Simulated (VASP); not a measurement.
Crystal: MgTi2.

```
Ti Mg
1.0
     4.45531   -2.63862    0.00000
     4.45531    2.63862    0.00000
    -2.80280    0.00000    4.69126
Ti Mg
4 2
Direct
  0.24964 0.41748 0.74161
  0.58252 0.75036 0.75839
  0.41748 0.24964 0.24161
  0.75036 0.58252 0.25839
  0.08998 0.91002 0.25000
  0.91002 0.08998 0.75000
```

The cell comes from a database or a generator and needn't be the stable form of this composition.

* Program: VASP 6.6.1
* Task: single point
* Functional: PBE
* Potentials or basis: VASP PAW PBE potentials, release 64 (Ti_sv, Mg)
* Cutoff: 520 eV
* k mesh: 6 × 6 × 6
* Occupations: fermi-dirac, width 0.05 eV
* Spin: no spin polarisation

On this cell: pressure -0.1 GPa; largest force 0.054 eV/Å; band gap on the k mesh none (metal or under the smearing width).

The same run follows on a disturbed copy (atoms moved at random, drawn with an rms of 0.05 Å):

```
Ti Mg
1.0
     4.45531   -2.63862    0.00000
     4.45531    2.63862    0.00000
    -2.80280    0.00000    4.69126
Ti Mg
4 2
Cartesian
  0.9053 0.4210 3.4745
  3.7866 0.4526 3.5368
  2.2962 -0.4139 1.1789
  5.2426 -0.4939 1.2326
  3.7867 2.1737 1.1699
  2.3537 -2.2124 3.5231
```

What changes?

The energy (extrapolated to zero smearing) moves by +6.1 meV/atom; pressure 0.0 GPa; largest force 0.383 eV/Å; band gap on the k mesh none (metal or under the smearing width).

Forces in eV/Å, atoms in the order of the input:
```
Ti  -0.167  0.016  0.164
Ti   0.221 -0.185  0.176
Ti   0.102 -0.290 -0.228
Ti  -0.086  0.307 -0.013
Mg  -0.105 -0.128 -0.063
Mg   0.034  0.281 -0.036
```

Stress tensor (GPa, compression positive):
```
 0.10  0.46 -0.22
 0.46 -0.20  0.00
-0.22  0.00  0.20
```

Cost: of two timed runs behind this (PBE single point; inputs of 6 atoms), the shorter needed 3.4 min of wall time and the longer 6.4 min, on one MPI rank of AMD EPYC 9R45 (Zen 5). Launch command: `mpirun -np 1 vasp_std > vasp.out`. The hosts were shared with other jobs.
